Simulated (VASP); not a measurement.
# CdSnTe2 (R-3m) in VASP: notebook

Runs on CdSnTe2. Level: PBEsol. Tasks: single point.

All numbers are computed with VASP 6.6.1; they aren't measurements. Logs are shortened: lines on timing, memory, paths and dates and some standing lists are left out, and cuts for length are marked.

### 1 The cell of the first run

The structure is trigonal, space group R-3m (No. 166). Conventional cell: a = 4.464 Å, b = 4.464 Å, c = 20.119 Å, α = 90.00°, β = 90.00°, γ = 120.00°. Cd (site symmetry -3m) has 6 Te at 3.11 Å and 6 Sn at 4.23 Å and 6 Cd at 4.46 Å within 4.5 Å. Sn (site symmetry -3m) has 6 Te at 3.04 Å within 4.0 Å. Te (site symmetry 3m) has 3 Sn at 3.04 Å and 3 Cd at 3.11 Å and 12 Te at 4.14 to 4.46 Å within 4.5 Å.

### 2 Single point, PBEsol

The input, INCAR:

```
SYSTEM = CdSnTe2
  ALGO = Normal
  EDIFF = 1E-6
  ENCUT = 520
  GGA = PS
  ISIF = 2
  ISMEAR = 0
  LASPH = .TRUE.
  LCHARG = .FALSE.
  LREAL = .FALSE.
  LWAVE = .FALSE.
  NBANDS = 27
  NELM = 60
  PREC = Accurate
  SIGMA = 0.15
```

The input, KPOINTS:

```
k-points
0
G
  12 12 12
  0 0 0
```

The input, POSCAR:

```
CdSnTe2
1.0
    2.2318230500      1.2885436387      6.7061819007
   -2.2318230500      1.2885436387      6.7061819007
    0.0000000000     -2.5770872774      6.7061819006
Cd Sn Te
1 1 2
Direct
    0.0000000000      0.0000000000      0.0000000000
    0.5000000000      0.5000000000      0.5000000000
    0.7527889721      0.7527889721      0.7527889721
    0.2472110279      0.2472110279      0.2472110279
```

Potentials or basis: VASP PAW PBE potentials, release 64 (Cd, Sn_d, Te).

Run with:

```bash
> cat potpaw_PBE.64/Cd/POTCAR potpaw_PBE.64/Sn_d/POTCAR potpaw_PBE.64/Te/POTCAR > POTCAR
> mpirun -np 1 vasp_std > vasp.out
```

OUTCAR:

```text
SYSTEM = CdSnTe2
   EDIFF = 1E-6
   ENCUT = 520
   GGA = PS
   ISIF = 2
   ISMEAR = 0
   LASPH = .TRUE.
   LREAL = .FALSE.
   NELM = 60
   PREC = Accurate

 ion  position               nearest neighbor table
   1  0.000  0.000  0.000-   3 3.11   4 3.11   3 3.11   3 3.11   4 3.11   4 3.11
   2  0.500  0.500  0.500-   4 3.04   3 3.04   4 3.04   4 3.04   3 3.04   3 3.04
   3  0.753  0.753  0.753-   2 3.04   2 3.04   2 3.04   1 3.11   1 3.11   1 3.11
   4  0.247  0.247  0.247-   2 3.04   2 3.04   2 3.04   1 3.11   1 3.11   1 3.11

  LATTYP: Found a trigonal (rhomboedric) cell.
 ALAT       =     7.1843061266
 COS(alpha) =     0.8069899809

  Lattice vectors:

 A1 = (   2.2318230500,   1.2885436387,   6.7061819007)
 A2 = (  -2.2318230500,   1.2885436387,   6.7061819007)
 A3 = (   0.0000000000,  -2.5770872774,   6.7061819006)

Analysis of symmetry for initial positions (statically):
=====================================================================
 Subroutine PRICEL returns:
 Original cell was already a primitive cell.

 Routine SETGRP: Setting up the symmetry group for a
 trigonal (rhombohedral) supercell.

 Subroutine GETGRP returns: Found 12 space group operations
 (whereof 12 operations were pure point group operations)
 out of a pool of 12 trial point group operations.

The static configuration has the point symmetry D_3d.

Analysis of symmetry for dynamics (positions and initial velocities):
=====================================================================
 Subroutine PRICEL returns:
 Original cell was already a primitive cell.

 Routine SETGRP: Setting up the symmetry group for a
 trigonal (rhombohedral) supercell.

 Subroutine GETGRP returns: Found 12 space group operations
 (whereof 12 operations were pure point group operations)
 out of a pool of 12 trial point group operations.

The dynamic configuration has the point symmetry D_3d.

 Subroutine INISYM returns: Found 12 space group operations
 (whereof 12 operations are pure point group operations),
 and found     1 'primitive' translations

----------------------------------------------------------------------------------------

                                     Primitive cell

  volume of cell :     115.7139

  direct lattice vectors                    reciprocal lattice vectors
     2.231823050  1.288543639  6.706181901     0.224032098  0.129344992  0.049705382
    -2.231823050  1.288543639  6.706181901    -0.224032098  0.129344992  0.049705382
     0.000000000 -2.577087277  6.706181901     0.000000000 -0.258689984  0.049705382

  length of vectors
     7.184306127  7.184306127  7.184306127     0.263421967  0.263421967  0.263421967

  position of ions in fractional coordinates (direct lattice)
     0.000000000  0.000000000  0.000000000
     0.500000000  0.500000000  0.500000000
     0.752788972  0.752788972  0.752788972
     0.247211028  0.247211028  0.247211028

  ion indices of the primitive-cell ions
   primitive index   ion index
                 1           1
                 2           2
                 3           3
                 4           4

----------------------------------------------------------------------------------------

 KPOINTS: k-points

Automatic generation of k-mesh.
 Grid dimensions read from file:
 generate k-points for:   12   12   12

 Generating k-lattice:

  Cartesian coordinates                     Fractional coordinates (reciprocal lattice)
     0.018669341  0.010778749  0.004142115     0.083333333 -0.000000000 -0.000000000
    -0.018669341  0.010778749  0.004142115    -0.000000000  0.083333333 -0.000000000
     0.000000000 -0.021557499  0.004142115    -0.000000000 -0.000000000  0.083333333

  Length of vectors
     0.021951831  0.021951831  0.021951831

  Shift w.r.t. Gamma in fractional coordinates (k-lattice)
     0.000000000  0.000000000  0.000000000

 Subroutine IBZKPT returns following result:
 ===========================================

 Found    189 irreducible k-points:

 Following reciprocal coordinates:
            Coordinates               Weight
  0.000000  0.000000  0.000000      1.000000
  0.083333  0.000000 -0.000000      6.000000
  0.166667 -0.000000 -0.000000      6.000000
  0.250000  0.000000 -0.000000      6.000000
  0.333333  0.000000 -0.000000      6.000000
  0.416667 -0.000000 -0.000000      6.000000
[... 16 lines left out ...]
  0.500000  0.166667 -0.000000     12.000000
 -0.416667  0.166667  0.000000     12.000000
 [... further k-points ...]
   k-points           NKPTS =    189   k-points in BZ     NKDIM =    189   number of bands    NBANDS=     27
   number of dos      NEDOS =    301   number of ions     NIONS =      4
   total plane-waves  NPLWV = 157464
   dimension x,y,z NGX =    54 NGY =   54 NGZ =   54
   dimension x,y,z NGXF=   108 NGYF=  108 NGZF=  108
   ions per type =               1   1   2
   NGX,Y,Z   is equivalent  to a cutoff of  12.50, 12.50, 12.50 a.u.
   NGXF,Y,Z  is equivalent  to a cutoff of  24.99, 24.99, 24.99 a.u.
 SYSTEM =  CdSnTe2
   PREC   = accura    normal or accurate (medium, high low for compatibility)
   ISTART =      0    job   : 0-new  1-cont  2-samecut
   ICHARG =      2    charge: 1-file 2-atom 10-const
   ISPIN  =      1    spin polarized calculation?
   LNONCOLLINEAR =      F non collinear calculations
   LSORBIT =      F    spin-orbit coupling
   LASPH  =      T    aspherical Exc in radial PAW
   ENCUT  =  520.0 eV  38.22 Ry    6.18 a.u.  13.36 13.36 13.36*2*pi/ulx,y,z
   NELM   =     60;   NELMIN=  2; NELMDL= -5     # of ELM steps
   EDIFF  = 0.1E-05   stopping-criterion for ELM
   LREAL  =      F    real-space projection
   EDIFFG = 0.1E-04   stopping-criterion for IOM
   NSW    =      0    number of steps for IOM
   IBRION =     -1    ionic relax: 0-MD 1-quasi-New 2-CG
   NFREE  =      0    steps in history (QN), initial steepest desc. (CG)
   ISIF   =      2    stress and relaxation
   ISYM   =      2    0-nonsym 1-usesym 2-fastsym
   POTIM  = 0.5000    time-step for ionic-motion
   TEBEG  =    0.0;   TEEND  =   0.0 temperature during run
   PSTRESS=    0.0 pullay stress
   NELECT =      38.0000    total number of electrons
   NUPDOWN=      -1.0000    fix difference up-down
   EMIN   =  10.00;   EMAX   =-10.00  energy-range for DOS
   EFERMI =   0.00;   METHOD = LEGACY
   ISMEAR =     0;   SIGMA  =   0.15  broadening in eV -4-tet -1-fermi 0-gaus
   EFERMI_NEDOS =   21; number of points for ismear=-14 and -15
   IALGO  =     38    algorithm
   IMIX   =      4    mixing-type and parameters
     AMIX     =   0.40;   BMIX     =  1.00
     AMIX_MAG =   1.60;   BMIX_MAG =  1.00
  volume/ion in A,a.u.               =      28.93       195.22
  Fermi-wavevector in a.u.,A,eV,Ry     =   1.129469  2.134386 17.356947  1.275700
  Thomas-Fermi vector in A             =   2.266162
   LORBIT       =      0    0 simple, 1 ext, 2 COOP (PROOUT), +10 PAW based schemes
   GGA     = PS    functional components
   LHFCALC =     F    Hartree Fock is set to
   AEXX    =    0.0000 exact exchange contribution
   IVDW    =     0    specifies the selected vdW correction
   LEPSILON=     F    determine dielectric tensor
   LRPA    =     F    only Hartree local field effects (RPA)
 non-spin polarized calculation
 Gauss-broadening in eV      SIGMA  =   0.15
  energy-cutoff  :      520.00
  volume of cell :      115.71
 maximum number of plane-waves:      3145
 NGX is ok and might be reduce to    54
   NGX = 27   NGY = 27   NGZ = 27

 number of electron      38.0000002 magnetization

 Free energy of the ion-electron system (eV)
  ---------------------------------------------------
  ext. energy  EPLUGINS =         0.00000000
  ---------------------------------------------------
  free energy    TOTEN  =       -13.46363149 eV

  energy without entropy =      -13.44903832  energy(sigma->0) =      -13.45633490

 E-fermi :   5.7792     XC(G=0):  -9.9061

 val. band max:        5.7759681535   @ k =  -0.0833   0.3333   0.0833
 cond. band min:       5.7799850263   @ k =  -0.1667   0.1667   0.0000
 fundamental gap:      0.0040168728
 Fermi energy:         5.7791504185

 k-point     1 :       0.0000    0.0000    0.0000
  band No.  band energies     occupation
      1     -15.7316      2.00000
      2     -15.7316      2.00000
      3     -15.7187      2.00000
      4     -15.7063      2.00000
      5     -15.7063      2.00000
      6      -6.8709      2.00000
[... 19 lines left out ...]
     26      11.2383      0.00000
     27      11.6887      0.00000

 k-point     2 :       0.0833    0.0000   -0.0000
  band No.  band energies     occupation
      1     -15.7324      2.00000
      2     -15.7314      2.00000
      3     -15.7183      2.00000
      4     -15.7063      2.00000
      5     -15.7058      2.00000
      6      -6.8168      2.00000
[... 19 lines left out ...]
     26      11.0440      0.00000
     27      11.6631      0.00000

 k-point     3 :       0.1667   -0.0000   -0.0000
  band No.  band energies     occupation
      1     -15.7348      2.00000
      2     -15.7311      2.00000
      3     -15.7172      2.00000
      4     -15.7065      2.00000
      5     -15.7046      2.00000
      6      -6.6585      2.00000
[... 19 lines left out ...]
     26      10.9560      0.00000
     27      11.6438      0.00000

 k-point     4 :       0.2500    0.0000   -0.0000
  band No.  band energies     occupation
      1     -15.7381      2.00000
      2     -15.7307      2.00000
      3     -15.7160      2.00000
      4     -15.7066      2.00000
      5     -15.7027      2.00000
      6      -6.4108      2.00000
[... 19 lines left out ...]
     26      11.6004      0.00000
     27      11.6639      0.00000
[... 516 lines left out ...]
      4     -15.7062      2.00000
      5     -15.7009      2.00000
      6      -5.9581      2.00000
[... 19 lines left out ...]
     26      11.5415      0.00000
     27      12.4399      0.00000

 k-point    23 :       0.5000    0.1667   -0.0000
  band No.  band energies     occupation
      1     -15.7420      2.00000
      2     -15.7326      2.00000
      3     -15.7135      2.00000
      4     -15.7056      2.00000
      5     -15.7002      2.00000
      6      -5.6896      2.00000
[... 19 lines left out ...]
     26      11.6231      0.00000
     27      12.9027      0.00000

 k-point    24 :      -0.4167    0.1667    0.0000
  band No.  band energies     occupation
      1     -15.7425      2.00000
      2     -15.7328      2.00000
      3     -15.7133      2.00000
      4     -15.7053      2.00000
      5     -15.7001      2.00000
      6      -5.5487      2.00000
[... 19 lines left out ...]
     26      11.7940      0.00000
     27      12.9104      0.00000

 [... further k-points ...]

------------------------ aborting loop because EDIFF is reached ----------------------------------------

  FORCE on cell =-STRESS in cart. coord.  units (eV):
  Direction    XX          YY          ZZ          XY          YZ          ZX
  --------------------------------------------------------------------------------------
  -------------------------------------------------------------------------------------
  Total       -0.0831717     -0.0831717      0.7298495      0.0000000     -0.0000000      0.0000000
  in kB       -1.1515972     -1.1515972     10.1055150      0.0000000     -0.0000000      0.0000000
  external PRESSURE =       2.6007736 kB  Pullay stress =       0.0000000 kB

 VOLUME and BASIS-vectors are now :
 -----------------------------------------------------------------------------
  energy-cutoff  :      520.00
  volume of cell :      115.71
      direct lattice vectors                 reciprocal lattice vectors
     2.231823050  1.288543639  6.706181901     0.224032098  0.129344992  0.049705382
    -2.231823050  1.288543639  6.706181901    -0.224032098  0.129344992  0.049705382
     0.000000000 -2.577087277  6.706181901     0.000000000 -0.258689984  0.049705382

 POSITION                                       TOTAL-FORCE (eV/Angst)
 -----------------------------------------------------------------------------------
      0.00000      0.00000      0.00000         0.000000     -0.000000     -0.000000
      0.00000      0.00000     10.05927        -0.000000      0.000000     -0.000000
      0.00000      0.00000     15.14502         0.000000      0.000000     -0.740242
      0.00000      0.00000      4.97353         0.000000     -0.000000      0.740242
 -----------------------------------------------------------------------------------
    total drift:                                0.000000     -0.000000      0.000000

  FREE ENERGIE OF THE ION-ELECTRON SYSTEM (eV)
  ---------------------------------------------------
  free  energy   TOTEN  =       -13.4636314886 eV

  energy  without entropy=      -13.4490383188  energy(sigma->0) =      -13.45633490
```

Run time: 30 min. Hardware: 1 thread of Intel Xeon 8259CL, shared host; peak memory 0.86 GiB.

Results:

| Quantity | Value |
| --- | --- |
| Free energy | -13.4636 eV |
| Pressure | 0.3 GPa |
| Largest force | 0.740 eV/Å |
| Band gap on the k mesh | zero (bands 19 and 20 overlap by 0.69 eV) |

Forces on the atoms (eV/Å):
```
Cd   0.000  0.000  0.000
Sn   0.000  0.000  0.000
Te   0.000  0.000 -0.740
Te   0.000  0.000  0.740
```

Stress tensor (GPa, compression positive):
```
-0.12  0.00  0.00
 0.00 -0.12  0.00
 0.00  0.00  1.01
```

Caveat: the cell differs from its parent crystal (atoms shifted along a free coordinate, c/a of the conventional cell at fixed volume 4.5072); semilocal functionals underestimate gaps, and a narrow one can read as zero; the PAW data sets were made with another functional, which shifts forces and pressure a little; spin-orbit coupling is left out, which moves the levels of the heavy elements.

### 3 Single point, PBEsol (28.93 Å³/atom, c/a of the conventional cell at fixed volume 5.1338)

The input, INCAR:

```
PREC = Accurate
ENCUT = 520
EDIFF = 1E-7
ISMEAR = 0
SIGMA = 0.15
LREAL = F
LASPH = T
NELM = 100
ALGO = Normal
ISIF = 2
LWAVE = F
LCHARG = F
GGA = PS
NBANDS = 27
```

The input, KPOINTS:

```
regular mesh
0
Gamma
  12 12 12
```

The input, POSCAR:

```
CdSnTe2
1.0
    2.1370551008      1.2338293377      7.3141423176
   -2.1370551008      1.2338293377      7.3141423176
    0.0000000000     -2.4676586754      7.3141423176
Cd Sn Te
1 1 2
Direct
    0.0000000000      0.0000000000      0.0000000000
    0.5000000000      0.5000000000      0.5000000000
    0.7456598273      0.7456598273      0.7456598273
    0.2543401727      0.2543401727      0.2543401727
```

Potentials or basis: VASP PAW PBE potentials, release 64 (Cd, Sn_d, Te).

Run with:

```bash
> cat potpaw_PBE.64/Cd/POTCAR potpaw_PBE.64/Sn_d/POTCAR potpaw_PBE.64/Te/POTCAR > POTCAR
> mpirun -np 1 vasp_std > vasp.out
```

Wall time 47 min (1 thread of Intel Xeon 8259CL, shared host); peak memory 0.93 GiB.

Results (log left out):

```yaml
Free_energy: -13.5687 eV
Pressure: 0.0 GPa
Largest_force: 0.034 eV/Å
Band_gap_on_the_k_mesh: zero (bands 19 and 20 overlap by 0.90 eV)
```

Forces in eV/Å, atoms in the order of the input:
```
Cd   0.000  0.000  0.000
Sn   0.000  0.000  0.000
Te   0.000  0.000  0.034
Te   0.000  0.000 -0.034
```

Stress tensor (GPa, compression positive):
```
 0.63  0.00  0.00
 0.00  0.63  0.00
 0.00  0.00 -1.19
```

Levels at points of the mesh, in eV from the Fermi level:
```csv
k point,band 15,band 16,band 17,band 18,band 19,band 20,band 21,band 22,band 23,band 24
"(0.00, 0.00, 0.00)",-1.87,-1.32,-1.32,-0.87,-0.87,1.40,1.81,1.81,2.98,5.21
"(0.50, 0.00, 0.00)",-3.56,-3.52,-2.33,-2.20,-1.48,-0.49,3.22,3.28,3.65,5.09
"(0.50, 0.50, 0.00)",-3.88,-3.38,-3.00,-1.19,-1.01,0.86,1.65,1.70,2.57,2.87
"(0.50, 0.50, 0.50)",-1.17,-1.17,-1.12,-1.12,0.26,0.92,2.33,2.33,3.40,4.00
```

Caveat: the cell differs from its parent crystal (c/a of the conventional cell at fixed volume 5.1338); the PAW data sets were made with another functional, which shifts forces and pressure a little; spin-orbit coupling is left out, which moves the levels of the heavy elements.
